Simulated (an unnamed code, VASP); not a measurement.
**Cross-check of ZnO (P6_3mc) between VASP and the unnamed code**

One calculation is typed for both programs; each brings its own data sets. How far apart do they land? The cell is taken from a series of runs on this material, whose earlier steps may have relaxed, scaled, displaced or heated it; both programs get it as it stands.

Program: the unnamed code. Level of theory: plane waves, with VASP 6.6.1 beside it; HSE06. Results are calculated unless marked as measured.

## 1. The starting structure

The cell holds 72 atoms: 36 Zn and 36 O. Its edges and angles: a = 9.694 Å, b = 9.694 Å, c = 10.430 Å, α = 90.0°, β = 90.0°, γ = 120.0°.

Coordinates:

```xyz
72
Lattice="9.6937 0.0000 0.0000 -4.8468 8.3950 0.0000 0.0000 0.0000 10.4302" Properties=species:S:1:pos:R:3 pbc="T T T"
Zn    1.6156    0.9328    2.6109
Zn    0.0000    1.8655    0.0033
Zn    1.6156    0.9328    7.8260
Zn    0.0000    1.8655    5.2185
Zn    0.0000    3.7311    2.6109
Zn   -1.6156    4.6639    0.0033
Zn    0.0000    3.7311    7.8260
Zn   -1.6156    4.6639    5.2185
Zn   -1.6156    6.5294    2.6109
Zn   -3.2312    7.4622    0.0033
Zn   -1.6156    6.5294    7.8260
Zn   -3.2312    7.4622    5.2185
Zn    4.8469    0.9328    2.6109
Zn    3.2312    1.8655    0.0033
Zn    4.8469    0.9328    7.8260
Zn    3.2312    1.8655    5.2185
Zn    3.2313    3.7311    2.6109
Zn    1.6155    4.6639    0.0033
Zn    3.2313    3.7311    7.8260
Zn    1.6155    4.6639    5.2185
Zn    1.6156    6.5294    2.6109
Zn    0.0000    7.4622    0.0033
Zn    1.6156    6.5294    7.8260
Zn    0.0000    7.4622    5.2185
Zn    8.0781    0.9328    2.6109
Zn    6.4625    1.8655    0.0033
Zn    8.0781    0.9328    7.8260
Zn    6.4625    1.8655    5.2185
Zn    6.4625    3.7311    2.6109
Zn    4.8468    4.6639    0.0033
Zn    6.4625    3.7311    7.8260
Zn    4.8468    4.6639    5.2185
Zn    4.8468    6.5294    2.6109
Zn    3.2312    7.4622    0.0033
Zn    4.8468    6.5294    7.8260
Zn    3.2312    7.4622    5.2185
O     1.6156    0.9328    4.5875
O     0.0000    1.8655    1.9800
O     1.6156    0.9328    9.8026
O     0.0000    1.8655    7.1951
O     0.0000    3.7311    4.5875
O    -1.6156    4.6639    1.9800
O     0.0000    3.7311    9.8026
O    -1.6156    4.6639    7.1951
O    -1.6156    6.5294    4.5875
O    -3.2312    7.4622    1.9800
O    -1.6156    6.5294    9.8026
O    -3.2312    7.4622    7.1951
O     4.8469    0.9328    4.5875
O     3.2312    1.8655    1.9800
O     4.8469    0.9328    9.8026
O     3.2312    1.8655    7.1951
O     3.2313    3.7311    4.5875
O     1.6155    4.6639    1.9800
O     3.2313    3.7311    9.8026
O     1.6155    4.6639    7.1951
O     1.6156    6.5294    4.5875
O     0.0000    7.4622    1.9800
O     1.6156    6.5294    9.8026
O     0.0000    7.4622    7.1951
O     8.0781    0.9328    4.5875
O     6.4625    1.8655    1.9800
O     8.0781    0.9328    9.8026
O     6.4625    1.8655    7.1951
O     6.4625    3.7311    4.5875
O     4.8468    4.6639    1.9800
O     6.4625    3.7311    9.8026
O     4.8468    4.6639    7.1951
O     4.8468    6.5294    4.5875
O     3.2312    7.4622    1.9800
O     4.8468    6.5294    9.8026
O     3.2312    7.4622    7.1951
```

## 2. VASP: single point, HSE06

With cell and atoms fixed, the geometry can't cause a difference; cores, projectors, grids and the points listed under the comparison can.

Lines of VASP's logs that name or quote its potential files are left out.

The run reads the wave functions of an earlier VASP run, which isn't shown here.

Contents of INCAR:

```
SYSTEM = ZnO
PREC = Accurate
ENCUT = 520
EDIFF = 1E-06
NELM = 100
ISMEAR = 0
SIGMA = 0.01
LREAL = Auto
ALGO = Normal
LHFCALC = .TRUE.
AEXX = 0.25
GGA = PE
HFSCREEN = 0.208
LASPH = .TRUE.
NBANDS = 375
PRECFOCK = Fast
LORBIT = 11
LWAVE = .FALSE.
LCHARG = .FALSE.
ISIF = 2
```

Contents of POSCAR:

```
ZnO
1.0
    9.6936538652      0.0000000000      0.0000000000
   -4.8468269326      8.3949505028      0.0000000000
    0.0000000000      0.0000000000     10.4302284600
Zn O
36 36
Direct
    0.2222200000      0.1111100000      0.2503200000
    0.1111100000      0.2222200000      0.0003200000
    0.2222200000      0.1111100000      0.7503200000
    0.1111100000      0.2222200000      0.5003200000
    0.2222200000      0.4444400000      0.2503200000
    0.1111100000      0.5555600000      0.0003200000
    0.2222200000      0.4444400000      0.7503200000
    0.1111100000      0.5555600000      0.5003200000
    0.2222200000      0.7777800000      0.2503200000
    0.1111100000      0.8888900000      0.0003200000
    0.2222200000      0.7777800000      0.7503200000
    0.1111100000      0.8888900000      0.5003200000
    0.5555600000      0.1111100000      0.2503200000
    0.4444400000      0.2222200000      0.0003200000
    0.5555600000      0.1111100000      0.7503200000
    0.4444400000      0.2222200000      0.5003200000
    0.5555600000      0.4444400000      0.2503200000
    0.4444400000      0.5555600000      0.0003200000
    0.5555600000      0.4444400000      0.7503200000
    0.4444400000      0.5555600000      0.5003200000
    0.5555600000      0.7777800000      0.2503200000
    0.4444400000      0.8888900000      0.0003200000
    0.5555600000      0.7777800000      0.7503200000
    0.4444400000      0.8888900000      0.5003200000
    0.8888900000      0.1111100000      0.2503200000
    0.7777800000      0.2222200000      0.0003200000
    0.8888900000      0.1111100000      0.7503200000
    0.7777800000      0.2222200000      0.5003200000
    0.8888900000      0.4444400000      0.2503200000
    0.7777800000      0.5555600000      0.0003200000
    0.8888900000      0.4444400000      0.7503200000
    0.7777800000      0.5555600000      0.5003200000
    0.8888900000      0.7777800000      0.2503200000
    0.7777800000      0.8888900000      0.0003200000
    0.8888900000      0.7777800000      0.7503200000
    0.7777800000      0.8888900000      0.5003200000
    0.2222200000      0.1111100000      0.4398300000
    0.1111100000      0.2222200000      0.1898300000
    0.2222200000      0.1111100000      0.9398300000
    0.1111100000      0.2222200000      0.6898300000
    0.2222200000      0.4444400000      0.4398300000
    0.1111100000      0.5555600000      0.1898300000
    0.2222200000      0.4444400000      0.9398300000
    0.1111100000      0.5555600000      0.6898300000
    0.2222200000      0.7777800000      0.4398300000
    0.1111100000      0.8888900000      0.1898300000
    0.2222200000      0.7777800000      0.9398300000
    0.1111100000      0.8888900000      0.6898300000
    0.5555600000      0.1111100000      0.4398300000
    0.4444400000      0.2222200000      0.1898300000
    0.5555600000      0.1111100000      0.9398300000
    0.4444400000      0.2222200000      0.6898300000
    0.5555600000      0.4444400000      0.4398300000
    0.4444400000      0.5555600000      0.1898300000
    0.5555600000      0.4444400000      0.9398300000
    0.4444400000      0.5555600000      0.6898300000
    0.5555600000      0.7777800000      0.4398300000
    0.4444400000      0.8888900000      0.1898300000
    0.5555600000      0.7777800000      0.9398300000
    0.4444400000      0.8888900000      0.6898300000
    0.8888900000      0.1111100000      0.4398300000
    0.7777800000      0.2222200000      0.1898300000
    0.8888900000      0.1111100000      0.9398300000
    0.7777800000      0.2222200000      0.6898300000
    0.8888900000      0.4444400000      0.4398300000
    0.7777800000      0.5555600000      0.1898300000
    0.8888900000      0.4444400000      0.9398300000
    0.7777800000      0.5555600000      0.6898300000
    0.8888900000      0.7777800000      0.4398300000
    0.7777800000      0.8888900000      0.1898300000
    0.8888900000      0.7777800000      0.9398300000
    0.7777800000      0.8888900000      0.6898300000
```

Contents of KPOINTS:

```
Automatic mesh
0
Gamma
1 1 1
0 0 0
```

Potentials, in the order of the species: Zn and O (PBE family, release 64).

On the command line:

```bash
$ export OMP_NUM_THREADS=3
$ mpirun -np 1 vasp_gam
```

Numbers of over 12 decimals in the logs are rounded to 6 here.

Log:

```text
[banner, memory and clock lines left out]
running    1 mpi-ranks, on    1 nodes
[...]
Offloading initialized ...    1 GPUs detected
[...]
LDA part: xc-table for (Slater+PW92), standard interpolation
 found WAVECAR, reading the header
 POSCAR, INCAR and KPOINTS ok, starting setup
[...]
reading WAVECAR
 the WAVECAR file was read successfully
 initial charge from wavefunction
 entering main loop
       N       E                     dE             d eps       ncg     rms          rms(c)
DAV:   1    -0.407563423626E+03   -0.40756E+03   -0.25694E+01   924   0.450E+01    0.103E+01
DAV:   2    -0.407448450846E+03    0.11497E+00   -0.12011E+01   932   0.155E+01    0.341E+00
DAV:   3    -0.407493030072E+03   -0.44579E-01   -0.10455E+00  1044   0.456E+00    0.187E+00
DAV:   4    -0.407499644196E+03   -0.66141E-02   -0.15778E-01   820   0.944E-01    0.105E+00
[...]
DAV:  13    -0.407491213855E+03    0.22702E-05   -0.15278E-06   484   0.640E-03    0.104E-02
DAV:  14    -0.407491212528E+03    0.13264E-05   -0.10707E-06   476   0.575E-03    0.640E-03
DAV:  15    -0.407491211734E+03    0.79428E-06   -0.64983E-07   436   0.486E-03
   1 F= -.40749121E+03 E0= -.40749121E+03  d E =-.296609E-12
```

OUTCAR, selected parts (step 2):

```text
 POSITION                                       TOTAL-FORCE (eV/Angst)
 -----------------------------------------------------------------------------------
      1.61559      0.93276      2.61089         0.000014     -0.000001      0.003513
     -0.00000      1.86553      0.00334        -0.000008      0.000012      0.003513
      1.61559      0.93276      7.82601         0.000014     -0.000001      0.003513
     -0.00000      1.86553      5.21845        -0.000008      0.000012      0.003513
      0.00000      3.73105      2.61089        -0.000321      0.000483      0.003189
     -1.61564      4.66390      0.00334         0.000356     -0.000460      0.003374
      0.00000      3.73105      7.82601        -0.000321      0.000483      0.003189
     -1.61564      4.66390      5.21845         0.000356     -0.000460      0.003374
     -1.61564      6.52942      2.61089         0.000133     -0.000077      0.003281
     -3.23123      7.46219      0.00334        -0.000074      0.000043      0.003571
     -1.61564      6.52942      7.82601         0.000133     -0.000077      0.003281
     -3.23123      7.46219      5.21845        -0.000074      0.000043      0.003571
      4.84688      0.93276      2.61089        -0.000577      0.000078      0.003374
      3.23119      1.86553      0.00334         0.000579     -0.000036      0.003189
[...]
-----------------------------------------------------------------------------------
    total drift:                                0.000023      0.000030     -0.114815

  FREE ENERGIE OF THE ION-ELECTRON SYSTEM (eV)
  ---------------------------------------------------
  free  energy   TOTEN  =      -407.4912117342 eV

  energy  without entropy=     -407.4912117342  energy(sigma->0) =     -407.49121173
```

The run ends at a pressure of 3.30 GPa, with forces up to 0.0036 eV/Å.

(Part 1 of 2 ends here.)

[Lines on the potential files, build, host, timing and source positions are cut from VASP's logs without a mark.]

[Logs are printed without paths, hosts, clocks, repeated set-up lines and the standing remarks that a program may print on its own settings, such as how far it seeks lower states.]

[Hosts, paths, dates, database ids (printed as entryN), source tags and the programs' standing remarks are cut or masked in the printed files.]

[VASP runs that did not converge can be left out without a line of their own.]
